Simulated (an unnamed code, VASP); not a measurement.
# Cross-check of AlCr2 between VASP and the unnamed code, part 2 of 2

Wanted: the spread between two codes on one cell, functional and k mesh.  The cell comes out of the VASP series on this material, whose earlier steps may have relaxed, scaled or displaced it; both programs get it as it stands.

VASP 6.6.1 and the unnamed code.

So far: The starting structure; the unnamed code: relaxation of cell and atoms, PBEsol.

**3. VASP: relaxation of cell and atoms, PBEsol**

Level of this step: PBEsol, spin-polarised from an antiferromagnetic start; plane waves and PAW (Cr_pv, Al) (VASP).

The same cell, functional, mesh and smearing now go to VASP, with its own data sets and cutoff.

Lines of VASP's logs that name or quote its potential files are left out.

Input file INCAR:

```
SYSTEM = AlCr2
PREC = Accurate
ENCUT = 450
EDIFF = 1E-06
NELM = 100
ISMEAR = 1
SIGMA = 0.15
LREAL = .FALSE.
ALGO = Normal
GGA = PS
NBANDS = 21
ISPIN = 2
MAGMOM = 3 -3 0
LASPH = .TRUE.
LMAXMIX = 4
LORBIT = 11
LWAVE = .FALSE.
LCHARG = .FALSE.
KPAR = 4
IBRION = 2
NSW = 50
ISIF = 3
EDIFFG = -0.006
```

Input file POSCAR:

```
AlCr2
1.0
   -1.4600004604      1.4600004604      4.2848886579
    1.4600004604     -1.4600004604      4.2848886579
    1.4600004604      1.4600004604     -4.2848886579
Cr Al
2 1
Direct
    0.6848082579      0.6848082579      0.0000000000
    0.3151917421      0.3151917421      0.0000000000
    0.0000000000      0.0000000000      0.0000000000
```

Input file KPOINTS:

```
Automatic mesh
0
Gamma
16 16 16
0 0 0
```

Potentials, in the order of the species: Cr_pv and Al (PBE family, release 64).

Started as:

```console
> mpirun -np 4 vasp_std
```

Numbers of over 12 decimals in the logs are rounded to 6 here.

What it wrote:

```text
[banner, memory and clock lines left out]
running    4 mpi-ranks, on    1 nodes
 distrk:  each k-point on    1 cores,    4 groups
 distr:  one band on    1 cores,    1 groups

 POSCAR found type information on POSCAR CrAl
 POSCAR found :  2 types and       3 ions
|                                                                             |
|               ----> ADVICE to this user running VASP <----                  |
|                                                                             |
|     You enforced a specific xc type in the INCAR file but a different       |
|     [... a line on the potential file left out ...]
|     I HOPE YOU KNOW WHAT YOU ARE DOING!                                     |
|                                                                             |

 LDA part: xc-table for (Slater+PW92), standard interpolation
 POSCAR, INCAR and KPOINTS ok, starting setup
 FFT: planning ... GRIDC
 FFT: planning ... GRID_SOFT
 FFT: planning ... GRID
 WAVECAR not read
 entering main loop
       N       E                     dE             d eps       ncg     rms          rms(c)
DAV:   1     0.250420839943E+03    0.25042E+03   -0.13789E+04 29828   0.126E+03
DAV:   2    -0.182578544772E+02   -0.26868E+03   -0.26071E+03 29656   0.403E+02
DAV:   3    -0.269868712133E+02   -0.87290E+01   -0.85853E+01 33411   0.867E+01
DAV:   4    -0.271278051888E+02   -0.14093E+00   -0.14083E+00 34239   0.104E+01
DAV:   5    -0.271327607936E+02   -0.49556E-02   -0.49545E-02 38883   0.187E+00    0.238E+01
DAV:   6    -0.251933620272E+02    0.19394E+01   -0.22964E+01 31357   0.501E+01    0.908E+00
DAV:   7    -0.249483472194E+02    0.24501E+00   -0.25786E+00 31571   0.167E+01    0.346E+00
DAV:   8    -0.249188023542E+02    0.29545E-01   -0.26599E-01 32897   0.421E+00    0.157E+00
DAV:   9    -0.249208854588E+02   -0.20831E-02   -0.98542E-02 36115   0.241E+00    0.819E-01
DAV:  10    -0.249259131973E+02   -0.50277E-02   -0.45712E-02 36762   0.154E+00    0.461E-01
DAV:  11    -0.249305324872E+02   -0.46193E-02   -0.42714E-02 40086   0.140E+00    0.284E-01
DAV:  12    -0.249323330488E+02   -0.18006E-02   -0.12822E-02 40995   0.810E-01    0.193E-01
DAV:  13    -0.249336646702E+02   -0.13316E-02   -0.17693E-02 39747   0.947E-01    0.144E-01
DAV:  14    -0.249342589136E+02   -0.59424E-03   -0.10172E-02 39289   0.773E-01    0.707E-02
DAV:  15    -0.249344641290E+02   -0.20522E-03   -0.32931E-03 45186   0.423E-01    0.403E-02
DAV:  16    -0.249345299015E+02   -0.65772E-04   -0.14698E-03 44140   0.271E-01    0.158E-02
DAV:  17    -0.249345443954E+02   -0.14494E-04   -0.41985E-04 41362   0.144E-01    0.436E-03
DAV:  18    -0.249345467128E+02   -0.23175E-05   -0.20022E-05 33189   0.521E-02    0.432E-03
DAV:  19    -0.249345467835E+02   -0.70717E-07   -0.20262E-07 21769   0.536E-03
   1 F= -.24934547E+02 E0= -.24933609E+02  d E =-.249345E+02  mag=    -0.0000
[... from here on, the cycles between the ionic steps are left out ...]
   2 F= -.24934545E+02 E0= -.24933610E+02  d E =0.194774E-05  mag=     0.0000
   3 F= -.24934565E+02 E0= -.24933628E+02  d E =-.184475E-04  mag=    -0.0000
   4 F= -.24934565E+02 E0= -.24933628E+02  d E =-.177565E-04  mag=     0.0000
   5 F= -.24934565E+02 E0= -.24933629E+02  d E =-.183105E-04  mag=     0.0000
   6 F= -.24934565E+02 E0= -.24933628E+02  d E =-.186707E-04  mag=     0.0000
   7 F= -.24934565E+02 E0= -.24933629E+02  d E =-.184625E-04  mag=     0.0000
   8 F= -.24934548E+02 E0= -.24933609E+02  d E =0.174027E-04  mag=     0.0000
 trial-energy change:    0.000017  1 .order    0.000013   -0.000023    0.000049
 step:   0.2270(harm=  0.2957)  dis= 0.00006  next Energy=   -24.934568 (dE=-0.285E-05)
 bond charge predicted
       N       E                     dE             d eps       ncg     rms          rms(c)
DAV:   1    -0.249347913188E+02   -0.24341E-03   -0.42013E-03 30363   0.978E-01    0.135E-01
DAV:   2    -0.249346287417E+02    0.16258E-03   -0.17628E-03 31514   0.453E-01    0.531E-02
DAV:   3    -0.249345703583E+02    0.58383E-04   -0.21402E-04 31378   0.163E-01    0.154E-02
DAV:   4    -0.249345662370E+02    0.41213E-05   -0.12156E-05 32191   0.280E-02    0.448E-03
DAV:   5    -0.249345660438E+02    0.19320E-06   -0.49097E-07 18913   0.602E-03
   9 F= -.24934566E+02 E0= -.24933629E+02  d E =-.797701E-06  mag=     0.0000
 curvature:  -0.15 expect dE=-0.169E-06 dE for cont linesearch -0.541E-08
 trial: gam= 0.00705 g(F)=  0.879E-06 g(S)=  0.281E-06 ort = 0.978E-06 (trialstep = 0.772E+00)
 search vector abs. value=  0.118E-05
 reached required accuracy - stopping structural energy minimisation
```

From OUTCAR (step 3):

```text
ion  position               nearest neighbor table
   1  0.685  0.685  0.000-   2 2.35   2 2.35   2 2.35   2 2.35   3 2.60   3 2.60   3 2.60   3 2.60
                             3 2.70   2 3.17
   2  0.315  0.315  0.000-   1 2.35   1 2.35   1 2.35   1 2.35   3 2.60   3 2.60   3 2.60   3 2.60
                             3 2.70   1 3.17
   3  0.000  0.000  0.000-   1 2.60   1 2.60   1 2.60   2 2.60   1 2.60   2 2.60   2 2.60   2 2.60
                             1 2.70   2 2.70

  LATTYP: Found a body centered tetragonal cell.
 ALAT       =     2.9200009208
 C/A-ratio  =     2.9348543197

 Subroutine GETGRP returns: Found 16 space group operations
 (whereof 16 operations were pure point group operations)

The static configuration has the point symmetry D_4h.

 Found    349 irreducible k-points:

   k-points           NKPTS =    349   k-points in BZ     NKDIM =    349   number of bands    NBANDS=     21

   dimension x,y,z NGX =    36 NGY =   36 NGZ =   36
   dimension x,y,z NGXF=    72 NGYF=   72 NGZF=   72

   ENCUT  =  450.0 eV  33.07 Ry    5.75 a.u.   8.23  8.23  8.23*2*pi/ulx,y,z

   NELECT =      27.0000    total number of electrons

 k-points in reciprocal lattice and weights: Automatic mesh
   0.00000000  0.00000000  0.00000000       0.000
   0.06250000  0.00000000  0.00000000       0.002
   0.12500000  0.00000000  0.00000000       0.002
   0.18750000  0.00000000  0.00000000       0.002
   0.25000000  0.00000000  0.00000000       0.002
   0.31250000  0.00000000  0.00000000       0.002
   0.37500000  0.00000000  0.00000000       0.002
   0.43750000 -0.00000000  0.00000000       0.002
   0.50000000  0.00000000  0.00000000       0.001
[...]
-0.43750000 -0.43750000  0.43750000       0.000
   0.50000000  0.50000000  0.50000000       0.000

 average (electrostatic) potential at core
       1 -65.8674       2 -65.8674       3 -68.8613

 E-fermi :  10.2322

 spin component 1
 k-point     1 :       0.0000    0.0000    0.0000
  band No.  band energies     occupation
    ...
      9       6.7995      1.00000
     10       7.9557      1.00000
     11       9.5226      1.00000
     12      10.2087      0.63077
     13      10.2087      0.63077
     14      10.3998     -0.03343
     15      10.3998     -0.03343
     16      10.5194     -0.01042
     17      12.5874     -0.00000
     18      12.7332     -0.00000
    ...

 k-point     2 :       0.0625    0.0000    0.0000
  band No.  band energies     occupation
    ...
      9       6.8359      1.00000
     10       7.9583      1.00000
     11       9.3914      1.00000
     12      10.0003      1.02557
     13      10.1626      0.84956
     14      10.2338      0.49073
     15      10.5606     -0.00413
     16      10.8865     -0.00000
     17      12.5772     -0.00000
     18      12.7049     -0.00000
    ...

 k-point     3 :       0.1250    0.0000    0.0000
  band No.  band energies     occupation
    ...
      9       6.9499      1.00000
     10       7.9441      1.00000
     11       9.1421      1.00000
     12       9.5789      1.00000
     13      10.0375      1.03472
     14      10.2934      0.18441
     15      10.8835     -0.00000
     16      11.2333     -0.00000
     17      12.5351     -0.00000
     18      12.6344     -0.00000
    ...

 k-point     4 :       0.1875    0.0000    0.0000
  band No.  band energies     occupation
    ...
      9       7.1221      1.00000
     10       7.8652      1.00000
     11       8.9014      1.00000
     12       9.2434      1.00000
     13       9.8416      1.00072
     14      10.3907     -0.03007
     15      11.2335     -0.00000
     16      11.4841     -0.00000
     17      12.4404     -0.00000
     18      12.5545     -0.00000
    ...

 k-point     5 :       0.2500    0.0000    0.0000
  band No.  band energies     occupation
    ...
      9       7.2052      1.00000
     10       7.7761      1.00000
     11       8.7105      1.00000
     12       9.0329      1.00000
     13       9.5940      1.00000
     14      10.5206     -0.01018
     15      11.5564     -0.00000
     16      11.6492     -0.00000
     17      12.2884     -0.00000
     18      12.4927     -0.00000
    ...

 k-point     6 :       0.3125    0.0000    0.0000
  band No.  band energies     occupation
    ...
      9       6.9781      1.00000
     10       7.8480      1.00000
     11       8.5860      1.00000
     12       8.9360      1.00000
     13       9.3239      1.00000
     14      10.6747     -0.00012
     15      11.7515     -0.00000
     16      11.8220     -0.00000
     17      12.0993     -0.00000
     18      12.4599     -0.00000
    ...

  Total        0.0009433      0.0009433     -0.0039620      0.0000000      0.0000000      0.0000000
  in kB        0.0413964      0.0413964     -0.1738764      0.0000000      0.0000000      0.0000000
  external PRESSURE =      -0.0303612 kB  Pullay stress =       0.0000000 kB

  energy-cutoff  :      450.00
  volume of cell :       36.51
      direct lattice vectors                 reciprocal lattice vectors
    -1.459636109  1.459636109  4.283806163     0.000000000  0.342551131  0.116718633
     1.459636109 -1.459636109  4.283806163     0.342551131  0.000000000  0.116718633
     1.459636109  1.459636109 -4.283806163     0.342551131  0.342551131  0.000000000

 POSITION                                       TOTAL-FORCE (eV/Angst)
 -----------------------------------------------------------------------------------
      0.00000      0.00000      5.86698         0.000000      0.000000     -0.003019
      0.00000      0.00000      2.70064        -0.000000     -0.000000      0.003019
      0.00000      0.00000      0.00000        -0.000000     -0.000000     -0.000000
 -----------------------------------------------------------------------------------
    total drift:                                0.000000     -0.000000      0.000000

  FREE ENERGIE OF THE ION-ELECTRON SYSTEM (eV)
  ---------------------------------------------------
  free  energy   TOTEN  =       -24.9345660438 eV

  energy  without entropy=      -24.9317543794  energy(sigma->0) =      -24.93362882

 reached required accuracy - stopping structural energy minimisation

 total charge
# of ion       s       p       d       tot
------------------------------------------
    1        0.402   6.378   4.346  11.126
    2        0.402   6.378   4.346  11.126
    3        0.408   0.441   0.000   0.849
--------------------------------------------------
tot          1.212  13.197   8.691  23.100

 magnetization (x)
# of ion       s       p       d       tot
------------------------------------------
    1        0.000   0.000   0.000   0.000
    2       -0.000  -0.000  -0.000  -0.000
    3        0.000   0.000   0.000   0.000
--------------------------------------------------
tot          0.000   0.000   0.000   0.000

[... 1 further part left out ...]
```

The moments of the start collapse, so the state is non-magnetic; other starts or orders were not tried. The run keeps the 16 symmetry operations of its start, so it cannot find a distortion of lower symmetry.

**4. Side by side**

Known differences besides the PAW data sets themselves: both relaxations stop at a tolerance, which leaves soft axes loose, and VASP keeps its plane-wave basis; the data sets hold 31 valence electrons in the unnamed code (default PAW (the set named soft_2) files) and 27 in VASP; the cutoff is 420 eV in the unnamed code and 450 eV in VASP; the unnamed code makes its cores anew for this functional, VASP keeps those of its PBE data sets; the unnamed code adds a Pulay correction to the stress that steers its cell, VASP none. Total energies have different zeros and are not compared.

Compared:

```
                                         quantity  unnamed  VASP  difference
                                      volume (Å³)   36.61  36.51     +0.29 %
edge a after relaxation, in the typed setting (Å)   4.759  4.755     +0.08 %
```

The walks stopped with 0.00 GPa left in the unnamed code and 0.00 GPa in VASP; each walk ends within a tolerance, so the volume difference is uncertain by about these residues over the bulk modulus, most in soft cells.

**5. What came out**

```yaml
difference_in_volume_relaxation_of_cell_and_atoms_pbesol: 0.29 %
```

The difference in volume is 0.29 % (relaxation of cell and atoms, PBEsol), within the 1.2 % picked in this series as the mark of a large difference, as far as the stopping tolerances let one tell. Differences of this kind measure data sets and numerical settings, not the functional's error against experiment.

[Lines on the potential files, build, host, timing and source positions are cut from VASP's logs without a mark.]

[Logs are printed without paths, hosts, clocks, repeated set-up lines and the standing remarks that a program may print on its own settings, such as how far it seeks lower states.]

[Hosts, paths, dates, database ids (printed as entryN), source tags and the programs' standing remarks are cut or masked in the printed files.]
